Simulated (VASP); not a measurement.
# Na16PS7 (a cell with a defect) in VASP: notebook

One crystal, Na16PS7 (a cell with a defect), is run at these levels: PBE; tasks: electric field gradients.

Everything below comes from runs of VASP 6.6.1. Logs are shortened: lines on timing, memory, paths and dates and some standing lists are left out, and cuts for length are marked.

## 1. The structure

The cell holds a defect, 24 atoms: a = 9.259 Å, b = 9.259 Å, c = 9.259 Å, α = 60.00°, β = 60.00°, γ = 60.00°.

## 2. Electric field gradients, PBE

File INCAR:

```
SYSTEM = Na16PS7
ALGO = Fast ; EDIFF = 1E-8
ENCUT = 520 ; GGA = PE
ISIF = 2 ; ISMEAR = -1
LASPH = .True. ; LCHARG = .False.
LEFG = .True. ; LREAL = Auto
LWAVE = .False. ; NBANDS = 98
NELECT = 160.0 ; NELM = 100
PREC = Accurate ; SIGMA = 0.01
```

File KPOINTS:

```
k-points
0
Gamma
  3 3 3
  0 0 0
```

File POSCAR:

```
Na16PS7
1.0
    0.0000000000      6.5470000000      6.5470000000
    6.5470000000      0.0000000000      6.5470000000
    6.5470000000      6.5470000000      0.0000000000
Na P S
16 1 7
Direct
    0.1250000000      0.1250000000      0.1250000000
    0.1250000000      0.1250000000      0.6250000000
    0.1250000000      0.6250000000      0.1250000000
    0.1250000000      0.6250000000      0.6250000000
    0.6250000000      0.1250000000      0.1250000000
    0.6250000000      0.1250000000      0.6250000000
    0.6250000000      0.6250000000      0.1250000000
    0.6250000000      0.6250000000      0.6250000000
    0.3750000000      0.3750000000      0.3750000000
    0.3750000000      0.3750000000      0.8750000000
    0.3750000000      0.8750000000      0.3750000000
    0.3750000000      0.8750000000      0.8750000000
    0.8750000000      0.3750000000      0.3750000000
    0.8750000000      0.3750000000      0.8750000000
    0.8750000000      0.8750000000      0.3750000000
    0.8750000000      0.8750000000      0.8750000000
    0.0000000000      0.0000000000      0.0000000000
    0.0000000000      0.0000000000      0.5000000000
    0.0000000000      0.5000000000      0.0000000000
    0.0000000000      0.5000000000      0.5000000000
    0.5000000000      0.0000000000      0.0000000000
    0.5000000000      0.0000000000      0.5000000000
    0.5000000000      0.5000000000      0.0000000000
    0.5000000000      0.5000000000      0.5000000000
```

Potentials or basis: VASP PAW PBE potentials, release 64 (Na_pv, P, S).

On the command line:

```console
$ cat potpaw_PBE.64/Na_pv/POTCAR potpaw_PBE.64/P/POTCAR potpaw_PBE.64/S/POTCAR > POTCAR
$ mpirun -np 1 vasp_std > vasp.out
```

OUTCAR:

```text
SYSTEM = Na16PS7
   EDIFF = 1E-8
   ENCUT = 520
   GGA = PE
   ISIF = 2
   ISMEAR = -1
   LASPH = .True.
   LREAL = Auto
   NELECT = 160.0
   NELM = 100
   PREC = Accurate

 ion  position               nearest neighbor table
   1  0.125  0.125  0.125-  17 2.83
   2  0.125  0.125  0.625-  17 2.83
   3  0.125  0.625  0.125-  17 2.83
   4  0.125  0.625  0.625-
   5  0.625  0.125  0.125-  17 2.83
   6  0.625  0.125  0.625-
   7  0.625  0.625  0.125-
   8  0.625  0.625  0.625-
   9  0.375  0.375  0.375-
  10  0.375  0.375  0.875-
  11  0.375  0.875  0.375-
  12  0.375  0.875  0.875-  17 2.83
  13  0.875  0.375  0.375-
  14  0.875  0.375  0.875-  17 2.83
  15  0.875  0.875  0.375-  17 2.83
  16  0.875  0.875  0.875-  17 2.83
  17  0.000  0.000  0.000-   2 2.83   3 2.83   5 2.83  12 2.83  14 2.83  15 2.83   1 2.83  16 2.83

  18  0.000  0.000  0.500-
  19  0.000  0.500  0.000-
  20  0.000  0.500  0.500-
  21  0.500  0.000  0.000-
  22  0.500  0.000  0.500-
  23  0.500  0.500  0.000-
  24  0.500  0.500  0.500-

  LATTYP: Found a face centered cubic cell.
 ALAT       =    13.0940000000

  Lattice vectors:

 A1 = (   0.0000000000,   6.5470000000,   6.5470000000)
 A2 = (   6.5470000000,   0.0000000000,   6.5470000000)
 A3 = (   6.5470000000,   6.5470000000,   0.0000000000)

Analysis of symmetry for initial positions (statically):
=====================================================================
 Subroutine PRICEL returns:
 Original cell was already a primitive cell.

 Routine SETGRP: Setting up the symmetry group for a
 face centered cubic supercell.

 Subroutine GETGRP returns: Found 48 space group operations
 (whereof 48 operations were pure point group operations)
 out of a pool of 48 trial point group operations.

The static configuration has the point symmetry O_h .

Analysis of symmetry for dynamics (positions and initial velocities):
=====================================================================
 Subroutine PRICEL returns:
 Original cell was already a primitive cell.

 Routine SETGRP: Setting up the symmetry group for a
 face centered cubic supercell.

 Subroutine GETGRP returns: Found 48 space group operations
 (whereof 48 operations were pure point group operations)
 out of a pool of 48 trial point group operations.

The dynamic configuration has the point symmetry O_h .

 Subroutine INISYM returns: Found 48 space group operations
 (whereof 48 operations are pure point group operations),
 and found     1 'primitive' translations

----------------------------------------------------------------------------------------

                                     Primitive cell

  volume of cell :     561.2509

  direct lattice vectors                    reciprocal lattice vectors
     0.000000000  6.547000000  6.547000000    -0.076370857  0.076370857  0.076370857
     6.547000000  0.000000000  6.547000000     0.076370857 -0.076370857  0.076370857
     6.547000000  6.547000000  0.000000000     0.076370857  0.076370857 -0.076370857

  length of vectors
     9.258856193  9.258856193  9.258856193     0.132278204  0.132278204  0.132278204

  position of ions in fractional coordinates (direct lattice)
     0.125000000  0.125000000  0.125000000
     0.125000000  0.125000000  0.625000000
     0.125000000  0.625000000  0.125000000
     0.125000000  0.625000000  0.625000000
     0.625000000  0.125000000  0.125000000
     0.625000000  0.125000000  0.625000000
[... 16 lines left out ...]
     0.500000000  0.500000000  0.000000000
     0.500000000  0.500000000  0.500000000

  ion indices of the primitive-cell ions
   primitive index   ion index
                 1           1
                 2           2
                 3           3
                 4           4
                 5           5
                 6           6
[... 16 lines left out ...]
                23          23
                24          24

----------------------------------------------------------------------------------------

 KPOINTS: k-points

Automatic generation of k-mesh.
 Grid dimensions read from file:
 generate k-points for:    3    3    3

 Generating k-lattice:
[... 25 lines left out ...]
   total plane-waves  NPLWV = 343000
   dimension x,y,z NGX =    70 NGY =   70 NGZ =   70
   dimension x,y,z NGXF=   140 NGYF=  140 NGZF=  140
   ions per type =              16   1   7
   NGX,Y,Z   is equivalent  to a cutoff of  12.57, 12.57, 12.57 a.u.
   NGXF,Y,Z  is equivalent  to a cutoff of  25.14, 25.14, 25.14 a.u.
 SYSTEM =  Na16PS7
   PREC   = accura    normal or accurate (medium, high low for compatibility)
   ISTART =      0    job   : 0-new  1-cont  2-samecut
   ICHARG =      2    charge: 1-file 2-atom 10-const
   ISPIN  =      1    spin polarized calculation?
   LNONCOLLINEAR =      F non collinear calculations
   LSORBIT =      F    spin-orbit coupling
   LASPH  =      T    aspherical Exc in radial PAW
   ENCUT  =  520.0 eV  38.22 Ry    6.18 a.u.  17.22 17.22 17.22*2*pi/ulx,y,z
   NELM   =    100;   NELMIN=  2; NELMDL= -5     # of ELM steps
   EDIFF  = 0.1E-07   stopping-criterion for ELM
   LREAL  =      T    real-space projection
   EDIFFG = 0.1E-06   stopping-criterion for IOM
   NSW    =      0    number of steps for IOM
   IBRION =     -1    ionic relax: 0-MD 1-quasi-New 2-CG
   NFREE  =      0    steps in history (QN), initial steepest desc. (CG)
   ISIF   =      2    stress and relaxation
   ISYM   =      2    0-nonsym 1-usesym 2-fastsym
   POTIM  = 0.5000    time-step for ionic-motion
   TEBEG  =    0.0;   TEEND  =   0.0 temperature during run
   PSTRESS=    0.0 pullay stress
   NELECT =     160.0000    total number of electrons
   NUPDOWN=      -1.0000    fix difference up-down
   EMIN   =  10.00;   EMAX   =-10.00  energy-range for DOS
   EFERMI =   0.00;   METHOD = LEGACY
   ISMEAR =    -1;   SIGMA  =   0.01  broadening in eV -4-tet -1-fermi 0-gaus
   EFERMI_NEDOS =   21; number of points for ismear=-14 and -15
   IALGO  =     68    algorithm
   IMIX   =      4    mixing-type and parameters
     AMIX     =   0.40;   BMIX     =  1.00
     AMIX_MAG =   1.60;   BMIX_MAG =  1.00
  volume/ion in A,a.u.               =      23.39       157.81
  Fermi-wavevector in a.u.,A,eV,Ry     =   1.077447  2.036079 15.794888  1.160892
  Thomas-Fermi vector in A             =   2.213359
   LORBIT       =      0    0 simple, 1 ext, 2 COOP (PROOUT), +10 PAW based schemes
   GGA     = PE    functional components
   LHFCALC =     F    Hartree Fock is set to
   AEXX    =    0.0000 exact exchange contribution
   IVDW    =     0    specifies the selected vdW correction
   LEPSILON=     F    determine dielectric tensor
   LRPA    =     F    only Hartree local field effects (RPA)
 non-spin polarized calculation
 RMM-DIIS sequential band-by-band and
  energy-cutoff  :      520.00
  volume of cell :      561.25
 maximum number of plane-waves:     15142
 NGX is ok and might be reduce to    70
   NGX = 35   NGY = 35   NGZ = 35

 number of electron     159.9999855 magnetization

 Free energy of the ion-electron system (eV)
  ---------------------------------------------------
  ext. energy  EPLUGINS =         0.00000000
  ---------------------------------------------------
  free energy    TOTEN  =       -76.44488457 eV

  energy without entropy =      -76.44488457  energy(sigma->0) =      -76.44488457

 E-fermi :   2.0040     XC(G=0):  -7.9101

 val. band max:        1.7844477223   @ k =   0.0000   0.0000   0.0000
 cond. band min:       2.5943601280   @ k =   0.0000   0.0000   0.0000
 fundamental gap:      0.8099124057
 Fermi energy:         2.0039679902

 k-point     1 :       0.0000    0.0000    0.0000
  band No.  band energies     occupation
      1     -22.4354      2.00000
      2     -22.4228      2.00000
      3     -22.4228      2.00000
      4     -22.4224      2.00000
      5     -22.4224      2.00000
      6     -22.4224      2.00000
[... 369 lines left out ...]
     91       6.4600      0.00000
     92       6.4632      0.00000
 [bands above 92 left out]

------------------------ aborting loop because EDIFF is reached ----------------------------------------

  FORCE on cell =-STRESS in cart. coord.  units (eV):
  Direction    XX          YY          ZZ          XY          YZ          ZX
  --------------------------------------------------------------------------------------
  -------------------------------------------------------------------------------------
  Total        7.5919401      7.5919401      7.5919401      0.0000000      0.0000000      0.0000000
  in kB       21.6723665     21.6723665     21.6723665      0.0000000      0.0000000      0.0000000
  external PRESSURE =      21.6723665 kB  Pullay stress =       0.0000000 kB

 VOLUME and BASIS-vectors are now :
 -----------------------------------------------------------------------------
  energy-cutoff  :      520.00
  volume of cell :      561.25
      direct lattice vectors                 reciprocal lattice vectors
     0.000000000  6.547000000  6.547000000    -0.076370857  0.076370857  0.076370857
     6.547000000  0.000000000  6.547000000     0.076370857 -0.076370857  0.076370857
     6.547000000  6.547000000  0.000000000     0.076370857  0.076370857 -0.076370857

 POSITION                                       TOTAL-FORCE (eV/Angst)
 -----------------------------------------------------------------------------------
      1.63675      1.63675      1.63675        -0.130953     -0.130953     -0.130953
      4.91025      4.91025      1.63675         0.130953      0.130953     -0.130953
      4.91025      1.63675      4.91025         0.130953     -0.130953      0.130953
      8.18375      4.91025      4.91025         0.034301     -0.034301     -0.034301
      1.63675      4.91025      4.91025        -0.130953      0.130953      0.130953
      4.91025      8.18375      4.91025        -0.034301      0.034301     -0.034301
[... 16 lines left out ...]
      3.27350      3.27350      6.54700         0.000000      0.000000     -0.000000
      6.54700      6.54700      6.54700         0.000000      0.000000     -0.000000
 -----------------------------------------------------------------------------------
    total drift:                                0.000000      0.000000      0.000000

  FREE ENERGIE OF THE ION-ELECTRON SYSTEM (eV)
  ---------------------------------------------------
  free  energy   TOTEN  =       -76.4448845668 eV

  energy  without entropy=      -76.4448845668  energy(sigma->0) =      -76.44488457

 Electric field gradients (V/A^2)
---------------------------------------------------------------------
 ion       V_xx      V_yy      V_zz      V_xy      V_xz      V_yz
---------------------------------------------------------------------
   1      -0.000    -0.000    -0.000    -2.668    -2.668    -2.668
   2      -0.000    -0.000     0.000    -2.668     2.662     2.662
   3      -0.000     0.000    -0.000     2.662    -2.668     2.662
   4       0.000    -0.000    -0.000    -0.458    -0.458     0.452
   5       0.000    -0.000    -0.000     2.662     2.662    -2.668
   6      -0.000     0.000    -0.000    -0.458     0.452    -0.458
[... 16 lines left out ...]
  23      -4.763    -4.763     9.526    14.617    -0.001    -0.001
  24      -0.000    -0.000    -0.000    -0.001    -0.001    -0.001
---------------------------------------------------------------------

 Electric field gradients after diagonalization (V/A^2)
 (convention: |V_zz| > |V_xx| > |V_yy|)
----------------------------------------------------------------------
 ion       V_xx      V_yy      V_zz     asymmetry (V_yy - V_xx)/ V_zz
----------------------------------------------------------------------
   1       2.668     2.668    -5.335       0.000
   2       2.668     2.660    -5.327       0.001
   3       2.668     2.660    -5.327       0.001
   4      -0.460    -0.452     0.913       0.009
   5       2.668     2.660    -5.327       0.001
   6      -0.460    -0.452     0.913       0.009
[... 16 lines left out ...]
  23       9.854     9.526   -19.380       0.017
  24       0.001     0.001    -0.001       0.000
----------------------------------------------------------------------

           NMR quadrupolar parameters

 Cq : quadrupolar parameter    Cq=e*Q*V_zz/h
 eta: asymmetry parameters     (V_yy - V_xx)/ V_zz
 Q  : nuclear electric quadrupole moment in mb (millibarn)
----------------------------------------------------------------------
 ion       Cq(MHz)       eta       Q (mb)
----------------------------------------------------------------------
   1      -0.013       0.000       1.000
   2      -0.013       0.001       1.000
   3      -0.013       0.001       1.000
   4       0.002       0.009       1.000
   5      -0.013       0.001       1.000
   6       0.002       0.009       1.000
[... 16 lines left out ...]
  23      -0.047       0.017       1.000
  24      -0.000       0.000       1.000
----------------------------------------------------------------------
```

It took 7.9 min on 1 thread of Intel Xeon Platinum 8559C (Emerald Rapids), shared host; peak memory 0.77 GiB.

What came out:

- Free energy: -76.4449 eV
- Largest force: 0.227 eV/Å
- Band gap on the k mesh: 0.81 eV, direct

Forces on the atoms (eV/Å):
```
Na  -0.131 -0.131 -0.131
Na   0.131  0.131 -0.131
Na   0.131 -0.131  0.131
Na   0.034 -0.034 -0.034
Na  -0.131  0.131  0.131
Na  -0.034  0.034 -0.034
Na  -0.034 -0.034  0.034
Na   0.034  0.034  0.034
Na  -0.034 -0.034 -0.034
Na   0.034  0.034 -0.034
Na   0.034 -0.034  0.034
Na   0.131 -0.131 -0.131
Na  -0.034  0.034  0.034
Na  -0.131  0.131 -0.131
Na  -0.131 -0.131  0.131
Na   0.131  0.131  0.131
P    0.000  0.000  0.000
S    0.000  0.000  0.000
S    0.000  0.000  0.000
S    0.000  0.000  0.000
S    0.000  0.000  0.000
S    0.000  0.000  0.000
S    0.000  0.000  0.000
S    0.000  0.000  0.000
```

Electric field gradients, principal values (V/Å²):
```csv
atom,Vxx,Vyy,Vzz
1 Na,2.668,2.668,-5.335
2 Na,2.660,2.668,-5.327
3 Na,2.660,2.668,-5.327
4 Na,-0.452,-0.460,0.913
5 Na,2.660,2.668,-5.327
6 Na,-0.452,-0.460,0.913
7 Na,-0.452,-0.460,0.913
8 Na,-0.452,-0.452,0.905
9 Na,-0.452,-0.452,0.905
10 Na,-0.452,-0.460,0.913
11 Na,-0.452,-0.460,0.913
12 Na,2.660,2.668,-5.327
13 Na,-0.452,-0.460,0.913
14 Na,2.660,2.668,-5.327
15 Na,2.660,2.668,-5.327
16 Na,2.668,2.668,-5.335
17 P,0.000,0.000,-0.001
18 S,9.526,9.855,-19.381
19 S,9.526,9.855,-19.381
20 S,9.526,9.854,-19.380
21 S,9.526,9.855,-19.381
22 S,9.526,9.854,-19.380
23 S,9.526,9.854,-19.380
24 S,-0.001,0.001,0.001
```

Caveat: the cell carries a net charge on a neutralising background, which shifts energy and pressure; the cell is charged against a uniform background, so pressure and absolute levels hang on convention. PBE gaps usually lie below the measured ones, often by a third to a half.

(Continued in part 2 of 2.)
